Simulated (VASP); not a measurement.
# LaSi3Ir (I4mm) in VASP: notebook

Aim: see how the results for LaSi3Ir move with the level of theory and the settings. Levels: PBEsol, PBEsol+D4. Tasks: single point.

All numbers are computed with VASP 6.6.1; they aren't measurements. Logs are shortened: lines on timing, memory, paths and dates and some standing lists are left out, and cuts for length are marked.

**1. The cell of the first run**

It takes space group I4mm (No. 107, tetragonal). The conventional cell has a = 4.292 Å, b = 4.292 Å, c = 9.863 Å, α = 90.00°, β = 90.00°, γ = 90.00°. Within 4.3 Å of La (site symmetry 4mm) lie 13 Si at 3.16 to 4.06 Å and 5 Ir at 3.40 Å and 4 La at 4.29 Å. Si (site symmetry 2mm) has 2 Ir at 2.39 Å and 6 Si at 2.60 to 3.04 Å and 2 La at 3.18 Å within 3.2 Å. Si (site symmetry 4mm) has 1 Ir at 2.41 Å and 4 Si at 2.60 Å and 4 La at 3.16 Å within 3.2 Å. Ir (site symmetry 4mm) has 5 Si at 2.39 to 2.41 Å within 3.2 Å.

**2. Single point, PBEsol**

INCAR

```
SYSTEM = LaSi3Ir
ALGO = Normal ; EDIFF = 1E-6
ENCUT = 500 ; GGA = PS
GGA_COMPAT = .False. ; ISIF = 2
ISMEAR = 0 ; LASPH = .True.
LCHARG = .False. ; LMAXMIX = 6
LREAL = .False. ; LWAVE = .False.
NBANDS = 24 ; NELM = 200
PREC = Accurate ; SIGMA = 0.1
```

KPOINTS

```
k-points
0
Gamma
  6 6 6
  0 0 0
```

POSCAR

```
LaSi3Ir
1.0
   -2.1461062800      2.1461062800      4.9313288300
    2.1461062800     -2.1461062800      4.9313288300
    2.1461062800      2.1461062800     -4.9313288300
La Si Ir
1 3 1
Direct
    0.0000000000      0.0000000000      0.0000000000
    0.7615000000      0.2615000000      0.5000000000
    0.2615000000      0.7615000000      0.5000000000
    0.4112000000      0.4112000000      0.0000000000
    0.6553000000      0.6553000000      0.0000000000
```

Potentials or basis: VASP PAW PBE potentials, release 64 (La, Si, Ir).

On the command line:

```sh
> cat potpaw_PBE.64/La/POTCAR potpaw_PBE.64/Si/POTCAR potpaw_PBE.64/Ir/POTCAR > POTCAR
> mpirun -np 1 vasp_std > vasp.out
```

OUTCAR:

```text
SYSTEM = LaSi3Ir
   EDIFF = 1E-6
   ENCUT = 500
   GGA = PS
   ISIF = 2
   ISMEAR = 0
   LASPH = .True.
   LREAL = .False.
   NELM = 200
   PREC = Accurate

 ion  position               nearest neighbor table
   1  0.000  0.000  0.000-   4 3.16   4 3.16   4 3.16   4 3.16   2 3.18   3 3.18   3 3.18   2 3.18
                             2 3.36   3 3.36   3 3.36   2 3.36   5 3.40   5 3.40   5 3.40   5 3.40
   2  0.761  0.261  0.500-   5 2.39   5 2.39   4 2.60   4 2.60   3 3.04   3 3.04   3 3.04   3 3.04
                             1 3.18   1 3.18   1 3.36   1 3.36
   3  0.261  0.761  0.500-   5 2.39   5 2.39   4 2.60   4 2.60   2 3.04   2 3.04   2 3.04   2 3.04
                             1 3.18   1 3.18   1 3.36   1 3.36
   4  0.411  0.411  0.000-   5 2.41   3 2.60   2 2.60   3 2.60   2 2.60   1 3.16   1 3.16   1 3.16
                             1 3.16
   5  0.655  0.655  0.000-   3 2.39   2 2.39   2 2.39   3 2.39   4 2.41   1 3.40   1 3.40   1 3.40
                             1 3.40   1 3.40

  LATTYP: Found a body centered tetragonal cell.
 ALAT       =     4.2922125600
 C/A-ratio  =     2.2978027118

  Lattice vectors:

 A1 = (  -2.1461062800,   2.1461062800,   4.9313288300)
 A2 = (   2.1461062800,  -2.1461062800,   4.9313288300)
 A3 = (   2.1461062800,   2.1461062800,  -4.9313288300)

Analysis of symmetry for initial positions (statically):
=====================================================================
 Subroutine PRICEL returns:
 Original cell was already a primitive cell.

 Routine SETGRP: Setting up the symmetry group for a
 body centered tetragonal supercell.

 Subroutine GETGRP returns: Found  8 space group operations
 (whereof  8 operations were pure point group operations)
 out of a pool of 16 trial point group operations.

The static configuration has the point symmetry C_4v.

Analysis of symmetry for dynamics (positions and initial velocities):
=====================================================================
 Subroutine PRICEL returns:
 Original cell was already a primitive cell.

 Routine SETGRP: Setting up the symmetry group for a
 body centered tetragonal supercell.

 Subroutine GETGRP returns: Found  8 space group operations
 (whereof  8 operations were pure point group operations)
 out of a pool of 16 trial point group operations.

The dynamic configuration has the point symmetry C_4v.

 Subroutine INISYM returns: Found  8 space group operations
 (whereof  8 operations are pure point group operations),
 and found     1 'primitive' translations

----------------------------------------------------------------------------------------

                                     Primitive cell

  volume of cell :      90.8503

  direct lattice vectors                    reciprocal lattice vectors
    -2.146106280  2.146106280  4.931328830     0.000000000  0.232980074  0.101392549
     2.146106280 -2.146106280  4.931328830     0.232980074  0.000000000  0.101392549
     2.146106280  2.146106280 -4.931328830     0.232980074  0.232980074  0.000000000

  length of vectors
     5.790470478  5.790470478  5.790470478     0.254086922  0.254086922  0.329483580

  position of ions in fractional coordinates (direct lattice)
     0.000000000  0.000000000  0.000000000
     0.761500000  0.261500000  0.500000000
     0.261500000  0.761500000  0.500000000
     0.411200000  0.411200000  0.000000000
     0.655300000  0.655300000  0.000000000

  ion indices of the primitive-cell ions
   primitive index   ion index
                 1           1
                 2           2
                 3           3
                 4           4
                 5           5

----------------------------------------------------------------------------------------

 KPOINTS: k-points

Automatic generation of k-mesh.
 Grid dimensions read from file:
 generate k-points for:    6    6    6

 Generating k-lattice:

  Cartesian coordinates                     Fractional coordinates (reciprocal lattice)
     0.000000000  0.038830012  0.016898758     0.166666667 -0.000000000  0.000000000
     0.038830012  0.000000000  0.016898758    -0.000000000  0.166666667  0.000000000
     0.038830012  0.038830012  0.000000000     0.000000000  0.000000000  0.166666667

  Length of vectors
     0.042347820  0.042347820  0.054913930

  Shift w.r.t. Gamma in fractional coordinates (k-lattice)
     0.000000000  0.000000000  0.000000000

 Subroutine IBZKPT returns following result:
 ===========================================

 Found     30 irreducible k-points:

 Following reciprocal coordinates:
            Coordinates               Weight
  0.000000  0.000000  0.000000      1.000000
  0.166667  0.000000 -0.000000      8.000000
  0.333333  0.000000 -0.000000      8.000000
  0.500000  0.000000 -0.000000      4.000000
  0.166667  0.166667  0.000000      8.000000
  0.333333  0.166667 -0.000000     16.000000
[... 16 lines left out ...]
 -0.333333 -0.333333  0.166667      8.000000
 -0.166667 -0.333333  0.166667      8.000000
 [... further k-points ...]
   k-points           NKPTS =     30   k-points in BZ     NKDIM =     30   number of bands    NBANDS=     24
   number of dos      NEDOS =    301   number of ions     NIONS =      5
   total plane-waves  NPLWV =  74088
   dimension x,y,z NGX =    42 NGY =   42 NGZ =   42
   dimension x,y,z NGXF=    84 NGYF=   84 NGZF=   84
   ions per type =               1   3   1
   NGX,Y,Z   is equivalent  to a cutoff of  12.06, 12.06, 12.06 a.u.
   NGXF,Y,Z  is equivalent  to a cutoff of  24.12, 24.12, 24.12 a.u.
 SYSTEM =  LaSi3Ir
   PREC   = accura    normal or accurate (medium, high low for compatibility)
   ISTART =      0    job   : 0-new  1-cont  2-samecut
   ICHARG =      2    charge: 1-file 2-atom 10-const
   ISPIN  =      1    spin polarized calculation?
   LNONCOLLINEAR =      F non collinear calculations
   LSORBIT =      F    spin-orbit coupling
   LASPH  =      T    aspherical Exc in radial PAW
   ENCUT  =  500.0 eV  36.75 Ry    6.06 a.u.  10.56 10.56 10.56*2*pi/ulx,y,z
   NELM   =    200;   NELMIN=  2; NELMDL= -5     # of ELM steps
   EDIFF  = 0.1E-05   stopping-criterion for ELM
   LREAL  =      F    real-space projection
   EDIFFG = 0.1E-04   stopping-criterion for IOM
   NSW    =      0    number of steps for IOM
   IBRION =     -1    ionic relax: 0-MD 1-quasi-New 2-CG
   NFREE  =      0    steps in history (QN), initial steepest desc. (CG)
   ISIF   =      2    stress and relaxation
   ISYM   =      2    0-nonsym 1-usesym 2-fastsym
   POTIM  = 0.5000    time-step for ionic-motion
   TEBEG  =    0.0;   TEEND  =   0.0 temperature during run
   PSTRESS=    0.0 pullay stress
   NELECT =      32.0000    total number of electrons
   NUPDOWN=      -1.0000    fix difference up-down
   EMIN   =  10.00;   EMAX   =-10.00  energy-range for DOS
   EFERMI =   0.00;   METHOD = LEGACY
   ISMEAR =     0;   SIGMA  =   0.10  broadening in eV -4-tet -1-fermi 0-gaus
   EFERMI_NEDOS =   21; number of points for ismear=-14 and -15
   IALGO  =     38    algorithm
   IMIX   =      4    mixing-type and parameters
     AMIX     =   0.40;   BMIX     =  1.00
     AMIX_MAG =   1.60;   BMIX_MAG =  1.00
  volume/ion in A,a.u.               =      18.17       122.62
  Fermi-wavevector in a.u.,A,eV,Ry     =   1.156155  2.184816 18.186828  1.336694
  Thomas-Fermi vector in A             =   2.292777
   LORBIT       =      0    0 simple, 1 ext, 2 COOP (PROOUT), +10 PAW based schemes
   GGA     = PS    functional components
   LHFCALC =     F    Hartree Fock is set to
   AEXX    =    0.0000 exact exchange contribution
   IVDW    =     0    specifies the selected vdW correction
   LEPSILON=     F    determine dielectric tensor
   LRPA    =     F    only Hartree local field effects (RPA)
 non-spin polarized calculation
 Gauss-broadening in eV      SIGMA  =   0.10
  energy-cutoff  :      500.00
  volume of cell :       90.85
 maximum number of plane-waves:      2321
   NGX = 21   NGY = 21   NGZ = 21

 number of electron      32.0000000 magnetization

 Free energy of the ion-electron system (eV)
  ---------------------------------------------------
  ext. energy  EPLUGINS =         0.00000000
  ---------------------------------------------------
  free energy    TOTEN  =       -36.97598264 eV

  energy without entropy =      -36.96516999  energy(sigma->0) =      -36.97057631

 E-fermi :   9.3807     XC(G=0): -11.2571

 val. band max:        9.3524105956   @ k =   0.5000   0.0000  -0.0000
 cond. band min:       9.3890750923   @ k =  -0.1667   0.3333   0.1667
 fundamental gap:      0.0366644968
 Fermi energy:         9.3806684932

 k-point     1 :       0.0000    0.0000    0.0000
  band No.  band energies     occupation
      1     -22.9815      2.00000
      2      -6.9678      2.00000
      3      -6.7095      2.00000
      4      -6.7095      2.00000
      5      -2.4747      2.00000
      6       2.5828      2.00000
[... 16 lines left out ...]
     23      11.9716      0.00000
     24      12.0926      0.00000

 k-point     2 :       0.1667    0.0000   -0.0000
  band No.  band energies     occupation
      1     -22.9771      2.00000
      2      -6.9717      2.00000
      3      -6.8184      2.00000
      4      -6.7012      2.00000
      5      -2.1448      2.00000
      6       1.9514      2.00000
[... 16 lines left out ...]
     23      11.9974      0.00000
     24      12.1359      0.00000

 k-point     3 :       0.3333    0.0000   -0.0000
  band No.  band energies     occupation
      1     -22.9682      2.00000
      2      -7.0503      2.00000
      3      -6.9388      2.00000
      4      -6.6846      2.00000
      5      -1.3469      2.00000
      6       0.8339      2.00000
[... 16 lines left out ...]
     23      11.9850      0.00000
     24      12.0809      0.00000
[... 514 lines left out ...]
 k-point    23 :      -0.3333   -0.3333    0.1667
  band No.  band energies     occupation
      1     -22.9717      2.00000
      2      -7.0607      2.00000
      3      -6.8151      2.00000
      4      -6.7918      2.00000
      5      -1.4010      2.00000
      6       1.6399      2.00000
[... 16 lines left out ...]
     23      11.9114      0.00000
     24      11.9367      0.00000

 k-point    24 :      -0.1667   -0.3333    0.1667
  band No.  band energies     occupation
      1     -22.9762      2.00000
      2      -7.0491      2.00000
      3      -6.8159      2.00000
      4      -6.7035      2.00000
      5      -1.7948      2.00000
      6       1.7075      2.00000
[... 16 lines left out ...]
     23      11.9438      0.00000
     24      12.0621      0.00000

 [... further k-points ...]
[... 5 lines left out ...]
  --------------------------------------------------------------------------------------
  -------------------------------------------------------------------------------------
  Total       -1.5626615     -1.5626615     -1.8036445      0.0000000      0.0000000      0.0000000
  in kB      -27.5580888    -27.5580888    -31.8079097      0.0000000      0.0000000      0.0000000
  external PRESSURE =     -28.9746958 kB  Pullay stress =       0.0000000 kB

 VOLUME and BASIS-vectors are now :
 -----------------------------------------------------------------------------
  energy-cutoff  :      500.00
  volume of cell :       90.85
      direct lattice vectors                 reciprocal lattice vectors
    -2.146106280  2.146106280  4.931328830     0.000000000  0.232980074  0.101392549
     2.146106280 -2.146106280  4.931328830     0.232980074  0.000000000  0.101392549
     2.146106280  2.146106280 -4.931328830     0.232980074  0.232980074  0.000000000

 POSITION                                       TOTAL-FORCE (eV/Angst)
 -----------------------------------------------------------------------------------
      0.00000      0.00000      0.00000         0.000000      0.000000     -0.117006
      0.00000      2.14611      2.57908         0.000000      0.000000      0.055896
      2.14611      0.00000      2.57908         0.000000      0.000000      0.055896
      0.00000      0.00000      4.05552         0.000000      0.000000      0.297003
      0.00000      0.00000      6.46300        -0.000000     -0.000000     -0.291790
 -----------------------------------------------------------------------------------
    total drift:                               -0.000000     -0.000000     -0.000552

  FREE ENERGIE OF THE ION-ELECTRON SYSTEM (eV)
  ---------------------------------------------------
  free  energy   TOTEN  =       -36.9759826432 eV

  energy  without entropy=      -36.9651699852  energy(sigma->0) =      -36.97057631
```

Run time: 3.5 min. Hardware: 1 thread of Intel Xeon 8481C, shared host; peak memory 0.31 GiB.

Results:

```
Free energy            : -36.9760 eV
Pressure               : -2.9 GPa
Largest force          : 0.297 eV/Å
Band gap on the k mesh : zero (bands 16 and 17 overlap by 1.57 eV)
```

Forces in eV/Å, atoms in the order of the input:
```
La   0.000  0.000 -0.117
Si   0.000  0.000  0.056
Si   0.000  0.000  0.056
Si   0.000  0.000  0.297
Ir   0.000  0.000 -0.292
```

Caveat: the PAW data sets were made with another functional, which shifts forces and pressure a little; spin-orbit coupling is left out, which moves the levels of the heavy elements.

**3. Single point, PBEsol+D4**

This run uses another cell than the first one, of 17.76 Å³/atom.

INCAR

```
SYSTEM = LaSi3Ir
PREC = Accurate ; ENCUT = 500
EDIFF = 1E-6 ; ISMEAR = 0
SIGMA = 0.05 ; LREAL = .FALSE.
LASPH = .TRUE. ; NELM = 200
ALGO = Normal ; ISIF = 2
LWAVE = .FALSE. ; LCHARG = .FALSE.
GGA = PS ; IVDW = 13
NBANDS = 24 ; GGA_COMPAT = .FALSE.
LMAXMIX = 6
```

KPOINTS

```
Automatic mesh
0
G
  10 10 10
  0 0 0
```

POSCAR

```
LaSi3Ir
1.0
   -2.1276832383      2.1276832383      4.9044709826
    2.1276832383     -2.1276832383      4.9044709826
    2.1276832383      2.1276832383     -4.9044709826
La Si Ir
1 3 1
Direct
   -0.0011729607     -0.0011729607      0.0000000000
    0.7623921097      0.2623921097      0.5000000000
    0.2623921097      0.7623921097      0.5000000000
    0.4122147311      0.4122147311      0.0000000000
    0.6536740101      0.6536740101      0.0000000000
```

Potentials or basis: VASP PAW PBE potentials, release 64 (La, Si, Ir).

On the command line:

```sh
> cat potpaw_PBE.64/La/POTCAR potpaw_PBE.64/Si/POTCAR potpaw_PBE.64/Ir/POTCAR > POTCAR
> mpirun -np 1 vasp_std > vasp.out
```

Wall time 8.4 min (1 thread of Intel Xeon 8481C, shared host); peak memory 0.45 GiB.

Results (log left out):

```yaml
Free_energy: -38.4573 eV
Pressure: -2.3 GPa
Largest_force: 0.050 eV/Å
Band_gap_on_the_k_mesh: zero (bands 16 and 17 overlap by 1.66 eV)
Dispersion_energy_per_atom: -0.290 eV
```

Forces on the atoms (eV/Å):
```
La   0.000  0.000  0.010
Si   0.000  0.000  0.027
Si   0.000  0.000  0.027
Si   0.000  0.000 -0.014
Ir   0.000  0.000 -0.050
```

Levels at points of the mesh, in eV from the Fermi level:
| k point | band 14 | band 15 | band 16 | band 17 | band 18 | band 19 |
| --- | --- | --- | --- | --- | --- | --- |
| (0.00, 0.00, 0.00) | -1.70 | -1.70 | 0.09 | 0.09 | 1.19 | 1.94 |
| (0.50, 0.00, 0.00) | -2.22 | -1.46 | -0.60 | -0.01 | 1.61 | 2.04 |
| (0.50, 0.50, 0.00) | -2.79 | -2.18 | -1.91 | 1.92 | 2.13 | 2.40 |
| (0.50, 0.50, 0.50) | -2.29 | -0.40 | 0.65 | 0.65 | 1.43 | 1.49 |

Caveat: the PAW data sets were made with another functional, which shifts forces and pressure a little; spin-orbit coupling is left out, which moves the levels of the heavy elements.

The gap in the log of VASP goes by the Fermi energy; the results here count the filled bands.